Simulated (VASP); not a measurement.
# Ba2CuWO6 (I4/m) in VASP: single point with PBEsol+U

Aim: the single point of Ba2CuWO6 with PBEsol+U.

Everything below comes from runs of VASP 6.6.1. Logs are shortened: lines on timing, memory, paths and dates and some standing lists are left out, and cuts for length are marked.

**1. The cell of the first run**

It takes space group I4/m (No. 87, tetragonal). The conventional cell has a = 5.633 Å, b = 5.633 Å, c = 8.743 Å, α = 90.00°, β = 90.00°, γ = 90.00°. Ba (site symmetry -4) has 12 O at 2.83 to 3.05 Å and 4 Cu at 3.57 Å and 4 W at 3.57 Å within 3.7 Å. Cu (site symmetry 4/m) has 6 O at 2.04 to 2.45 Å within 2.7 Å. Within 2.6 Å of W (site symmetry 4/m) lie 6 O at 1.92 to 1.96 Å. O (site symmetry m) has 1 W at 1.96 Å and 1 Cu at 2.04 Å within 2.6 Å. Within 2.6 Å of O (site symmetry 4) lie 1 W at 1.92 Å and 1 Cu at 2.45 Å.

**2. Single point, PBEsol+U**

The input, INCAR:

```
SYSTEM = Ba2CuWO6
PREC     = Accurate       ! precision mode
ENCUT    = 520            ! plane-wave cutoff, eV
EDIFF    = 1E-6           ! SCF threshold, eV
ISMEAR   = -1             ! smearing method
SIGMA    = 0.1            ! smearing width, eV
LREAL    = .FALSE.        ! projectors in reciprocal space
LASPH    = .TRUE.         ! aspherical terms in the spheres
NELM     = 150            ! most SCF steps
ALGO     = Normal         ! electronic algorithm
ISIF     = 2              ! what is computed and relaxed
LWAVE    = .FALSE.        ! write WAVECAR
LCHARG   = .TRUE.         ! write CHGCAR
LMAXMIX  = 4              ! l up to which the mixer works
LDAU     = .TRUE.         ! DFT+U
LDAUTYPE = 2            
LDAUL    = -1 2 2 -1      ! shell
LDAUU    = 0 3.13 2.84 0  ! U, eV
LDAUJ    = 0 0 0 0      
LDAUPRINT= 1            
GGA      = PS             ! functional
LELF     = .TRUE.         ! ELF
LVHAR    = .TRUE.       
NBANDS   = 52             ! bands
```

The input, KPOINTS:

```
Automatic mesh
0
G
  5 5 5
  0 0 0
```

The input, POSCAR:

```
Ba2CuWO6
1.0
   -2.8164287500      2.8164287500      4.3714323000
    2.8164287500     -2.8164287500      4.3714323000
    2.8164287500      2.8164287500     -4.3714323000
Ba Cu W O
2 1 1 6
Direct
    0.7500000000      0.2500000000      0.5000000000
    0.2500000000      0.7500000000      0.5000000000
    0.0000000000      0.0000000000      0.0000000000
    0.5000000000      0.5000000000      0.0000000000
    0.2380000000      0.2720000000      0.5100000000
    0.2720000000      0.7620000000      0.0340000000
    0.7620000000      0.7280000000      0.4900000000
    0.7280000000      0.2380000000      0.9660000000
    0.2800000000      0.2800000000      0.0000000000
    0.7200000000      0.7200000000      0.0000000000
```

Potentials or basis: VASP PAW PBE potentials, release 64 (Ba_sv, Cu, W_sv, O).

Run with:

```bash
$ cat potpaw_PBE.64/Ba_sv/POTCAR potpaw_PBE.64/Cu/POTCAR potpaw_PBE.64/W_sv/POTCAR potpaw_PBE.64/O/POTCAR > POTCAR
$ mpirun -np 1 vasp_std > vasp.out
```

OUTCAR:

```text
SYSTEM = Ba2CuWO6
   PREC = Accurate
   ENCUT = 520
   EDIFF = 1E-6
   ISMEAR = -1
   LREAL = .FALSE.
   LASPH = .TRUE.
   NELM = 150
   ISIF = 2
   GGA = PS

 ion  position               nearest neighbor table
   1  0.750  0.250  0.500-   9 2.83  10 2.83   9 2.83  10 2.83   6 2.87   5 2.87   7 2.87   8 2.87
                             7 3.05   8 3.05   5 3.05   6 3.05   4 3.57   3 3.57   3 3.57   4 3.57
   2  0.250  0.750  0.500-   9 2.83  10 2.83   9 2.83  10 2.83   8 2.87   6 2.87   7 2.87   5 2.87
                             7 3.05   6 3.05   5 3.05   8 3.05   4 3.57   3 3.57   4 3.57   3 3.57
   3  0.000  0.000  0.000-   5 2.04   6 2.04   8 2.04   7 2.04   2 3.57   2 3.57   1 3.57   1 3.57
                             2 3.57   1 3.57   1 3.57   2 3.57
   4  0.500  0.500  0.000-   9 1.92  10 1.92   7 1.96   8 1.96   5 1.96   6 1.96   1 3.57   2 3.57
                             2 3.57   1 3.57   1 3.57   2 3.57   2 3.57   1 3.57
   5  0.238  0.272  0.510-   4 1.96   3 2.04   1 2.87   2 2.87   1 3.05   2 3.05
   6  0.272  0.762  0.034-   4 1.96   3 2.04   1 2.87   2 2.87   2 3.05   1 3.05
   7  0.762  0.728  0.490-   4 1.96   3 2.04   2 2.87   1 2.87   1 3.05   2 3.05
   8  0.728  0.238  0.966-   4 1.96   3 2.04   2 2.87   1 2.87   1 3.05   2 3.05
   9  0.280  0.280  0.000-   4 1.92   2 2.83   1 2.83   2 2.83   1 2.83
  10  0.720  0.720  0.000-   4 1.92   1 2.83   2 2.83   1 2.83   2 2.83

  LATTYP: Found a body centered tetragonal cell.
 ALAT       =     5.6328575000
 C/A-ratio  =     1.5521189024

  Lattice vectors:

 A1 = (  -2.8164287500,   2.8164287500,   4.3714323000)
 A2 = (   2.8164287500,  -2.8164287500,   4.3714323000)
 A3 = (   2.8164287500,   2.8164287500,  -4.3714323000)

Analysis of symmetry for initial positions (statically):
=====================================================================
 Subroutine PRICEL returns:
 Original cell was already a primitive cell.

 Routine SETGRP: Setting up the symmetry group for a
 body centered tetragonal supercell.

 Subroutine GETGRP returns: Found  8 space group operations
[... 226 lines left out ...]
  o =  0.2404  v =  0.1289  0.0000 -0.0000  0.0000  0.9917  0.0000  0.0000  0.0000  0.0000  0.0000      0.0000  0.0000  0.0000  0.0000  0.0000  0.0000  0.0000  0.0000  0.0000  0.0000
  o =  0.2404  v =  0.0000  0.0000  0.0000  0.0000  0.0000  0.1289  0.0000 -0.0000  0.0000  0.9917      0.0000  0.0000  0.0000  0.0000  0.0000  0.0000  0.0000  0.0000  0.0000  0.0000
  o =  0.2410  v =  0.0000 -0.9397  0.0000 -0.3420  0.0000  0.0000  0.0000  0.0000  0.0000  0.0000      0.0000  0.0000  0.0000  0.0000  0.0000  0.0000  0.0000  0.0000  0.0000  0.0000
  o =  0.2410  v =  0.0000  0.0000  0.0000  0.0000  0.0000  0.0000 -0.9397  0.0000 -0.3420  0.0000      0.0000  0.0000  0.0000  0.0000  0.0000  0.0000  0.0000  0.0000  0.0000  0.0000
  o =  0.2410  v =  0.0000 -0.3420 -0.0000  0.9397  0.0000  0.0000  0.0000  0.0000  0.0000  0.0000      0.0000  0.0000  0.0000  0.0000  0.0000  0.0000  0.0000  0.0000  0.0000  0.0000
  o =  0.2410  v =  0.0000  0.0000  0.0000  0.0000  0.0000  0.0000 -0.3420 -0.0000  0.9397  0.0000      0.0000  0.0000  0.0000  0.0000  0.0000  0.0000  0.0000  0.0000  0.0000  0.0000
  o =  0.3718  v = -0.9917 -0.0000 -0.0000  0.0000  0.1289  0.0000  0.0000  0.0000  0.0000  0.0000      0.0000  0.0000  0.0000  0.0000  0.0000  0.0000  0.0000  0.0000  0.0000  0.0000
  o =  0.3718  v =  0.0000  0.0000  0.0000  0.0000  0.0000 -0.9917 -0.0000 -0.0000  0.0000  0.1289      0.0000  0.0000  0.0000  0.0000  0.0000  0.0000  0.0000  0.0000  0.0000  0.0000
  o =  0.3947  v =  0.0000 -0.0000 -1.0000 -0.0000 -0.0000  0.0000  0.0000  0.0000  0.0000  0.0000      0.0000  0.0000  0.0000  0.0000  0.0000  0.0000  0.0000  0.0000  0.0000  0.0000
  o =  0.3947  v =  0.0000  0.0000  0.0000  0.0000  0.0000  0.0000 -0.0000 -1.0000 -0.0000 -0.0000      0.0000  0.0000  0.0000  0.0000  0.0000  0.0000  0.0000  0.0000  0.0000  0.0000

 number of electron      80.9999995 magnetization

 Free energy of the ion-electron system (eV)
  ---------------------------------------------------
  ext. energy  EPLUGINS =         0.00000000
  ---------------------------------------------------
  free energy    TOTEN  =       -72.32233479 eV

  energy without entropy =      -72.24656937  energy(sigma->0) =      -72.28445208

 E-fermi :   3.4867     XC(G=0): -11.1711

 val. band max:        3.4611823569   @ k =   0.2000   0.2000   0.0000
 cond. band min:       3.5974124366   @ k =  -0.4000   0.4000   0.2000
 fundamental gap:      0.1362300797
 Fermi energy:         3.4867027638

 k-point     1 :       0.0000    0.0000    0.0000
  band No.  band energies     occupation
      1     -72.0116      2.00000
      2     -36.2016      2.00000
      3     -36.2016      2.00000
      4     -36.1597      2.00000
      5     -22.1840      2.00000
      6     -21.9842      2.00000
[... 1144 lines left out ...]
     51      11.1972      0.00000
     52      11.3471      0.00000

------------------------ aborting loop because EDIFF is reached ----------------------------------------

  FORCE on cell =-STRESS in cart. coord.  units (eV):
  Direction    XX          YY          ZZ          XY          YZ          ZX
  --------------------------------------------------------------------------------------
  -------------------------------------------------------------------------------------
  Total       -4.5253726     -4.5253726     -1.9847914      0.0000001      0.0000000      0.0000000
  in kB      -52.2737479    -52.2737479    -22.9268385      0.0000016      0.0000000      0.0000000
  external PRESSURE =     -42.4914447 kB  Pullay stress =       0.0000000 kB

 VOLUME and BASIS-vectors are now :
 -----------------------------------------------------------------------------
  energy-cutoff  :      520.00
  volume of cell :      138.70
      direct lattice vectors                 reciprocal lattice vectors
    -2.816428750  2.816428750  4.371432300     0.000000000  0.177529788  0.114378987
     2.816428750 -2.816428750  4.371432300     0.177529788  0.000000000  0.114378987
     2.816428750  2.816428750 -4.371432300     0.177529788  0.177529788  0.000000000

 POSITION                                       TOTAL-FORCE (eV/Angst)
 -----------------------------------------------------------------------------------
      0.00000      2.81643      2.18572         0.000000     -0.000000     -0.000000
      2.81643      0.00000      2.18572         0.000000     -0.000000     -0.000000
      0.00000      0.00000      0.00000         0.000000     -0.000000     -0.000000
      0.00000      0.00000      4.37143         0.000000     -0.000000     -0.000000
      1.53214      1.34062      0.00000        -0.094961      0.007304     -0.000000
      1.47581     -1.28429      4.37143        -0.007304     -0.094961     -0.000000
      1.28429      1.47581      4.37143         0.094961     -0.007304      0.000000
      1.34062      4.10072      0.00000         0.007304      0.094961     -0.000000
      0.00000      0.00000      2.44800         0.000000     -0.000000     -0.033063
      0.00000      0.00000      6.29486         0.000000     -0.000000      0.033063
 -----------------------------------------------------------------------------------
    total drift:                                0.000000      0.000000     -0.000000

  FREE ENERGIE OF THE ION-ELECTRON SYSTEM (eV)
  ---------------------------------------------------
  free  energy   TOTEN  =       -72.3223347913 eV

  energy  without entropy=      -72.2465693699  energy(sigma->0) =      -72.28445208
```

OSZICAR:

```text
N       E                     dE             d eps       ncg     rms          rms(c)
DAV:   1     0.955911347087E+03    0.95591E+03   -0.40064E+04  2296   0.170E+03
DAV:   2     0.374448683907E+02   -0.91847E+03   -0.84804E+03  2404   0.470E+02
DAV:   3    -0.816199853784E+02   -0.11906E+03   -0.11546E+03  2788   0.172E+02
DAV:   4    -0.873271343661E+02   -0.57071E+01   -0.56574E+01  3376   0.369E+01
DAV:   5    -0.875070223240E+02   -0.17989E+00   -0.17950E+00  2992   0.510E+00    0.485E+01
DAV:   6    -0.748638933002E+02    0.12643E+02   -0.92619E+01  3120   0.822E+01    0.175E+01
DAV:   7    -0.728925424090E+02    0.19714E+01   -0.20021E+01  3184   0.966E+01    0.118E+01
DAV:   8    -0.723867179949E+02    0.50582E+00   -0.60182E+00  3360   0.319E+01    0.636E+00
DAV:   9    -0.723288501824E+02    0.57868E-01   -0.10368E+00  3216   0.634E+00    0.148E+00
DAV:  10    -0.723210292960E+02    0.78209E-02   -0.56133E-02  2816   0.143E+00    0.451E-01
DAV:  11    -0.723220589117E+02   -0.10296E-02   -0.60375E-03  3192   0.573E-01    0.130E-01
DAV:  12    -0.723223066731E+02   -0.24776E-03   -0.80005E-04  3152   0.173E-01    0.456E-02
DAV:  13    -0.723223293453E+02   -0.22672E-04   -0.10001E-04  3288   0.774E-02    0.159E-02
DAV:  14    -0.723223344795E+02   -0.51342E-05   -0.14231E-05  3160   0.287E-02    0.887E-03
DAV:  15    -0.723223347913E+02   -0.31186E-06   -0.43579E-06  2776   0.123E-02
   1 F= -.72322335E+02 E0= -.72284452E+02  d E =-.757654E-01
```

Wall time 4.9 min (1 thread of Intel Xeon 8481C, shared host); peak memory 0.41 GiB.

What came out:

| Quantity | Value |
| --- | --- |
| Free energy | -72.3223 eV |
| Pressure | -4.2 GPa |
| Largest force | 0.095 eV/Å |
| Band gap on the k mesh | zero (an odd number of electrons rules out a gap without spin polarisation) |

Forces in eV/Å, atoms in the order of the input:
```
Ba   0.000  0.000  0.000
Ba   0.000  0.000  0.000
Cu   0.000  0.000  0.000
W    0.000  0.000  0.000
O   -0.095  0.007  0.000
O   -0.007 -0.095  0.000
O    0.095 -0.007  0.000
O    0.007  0.095  0.000
O    0.000  0.000 -0.033
O    0.000  0.000  0.033
```

Levels at points of the mesh, in eV from the Fermi level:
```tsv
k point	band 38	band 39	band 40	band 41	band 42	band 43	band 44	band 45
(0.00, 0.00, 0.00)	-0.81	-0.71	-0.71	-0.63	2.79	3.00	3.00	3.78
```

Eigenvalues of the final occupation matrices:
```csv
site,spin,trace,eigenvalues
site 3 d,1,4.61,0.75 0.96 0.96 0.97 0.97
site 3 d,2,4.61,0.75 0.96 0.96 0.97 0.97
site 4 d,1,1.49,0.24 0.24 0.24 0.37 0.39
site 4 d,2,1.49,0.24 0.24 0.24 0.37 0.39
```

Caveat: the cell stands under tension; the PAW data sets were made with another functional, which shifts forces and pressure a little; spin-orbit coupling is left out, which moves the levels of the heavy elements; an odd number of electrons without spin polarisation forces a metal; a magnetic or distorted state may lie lower; U without spin polarisation on a metal has little footing.

The gap in the log of VASP goes by the Fermi energy; the results here count the filled bands.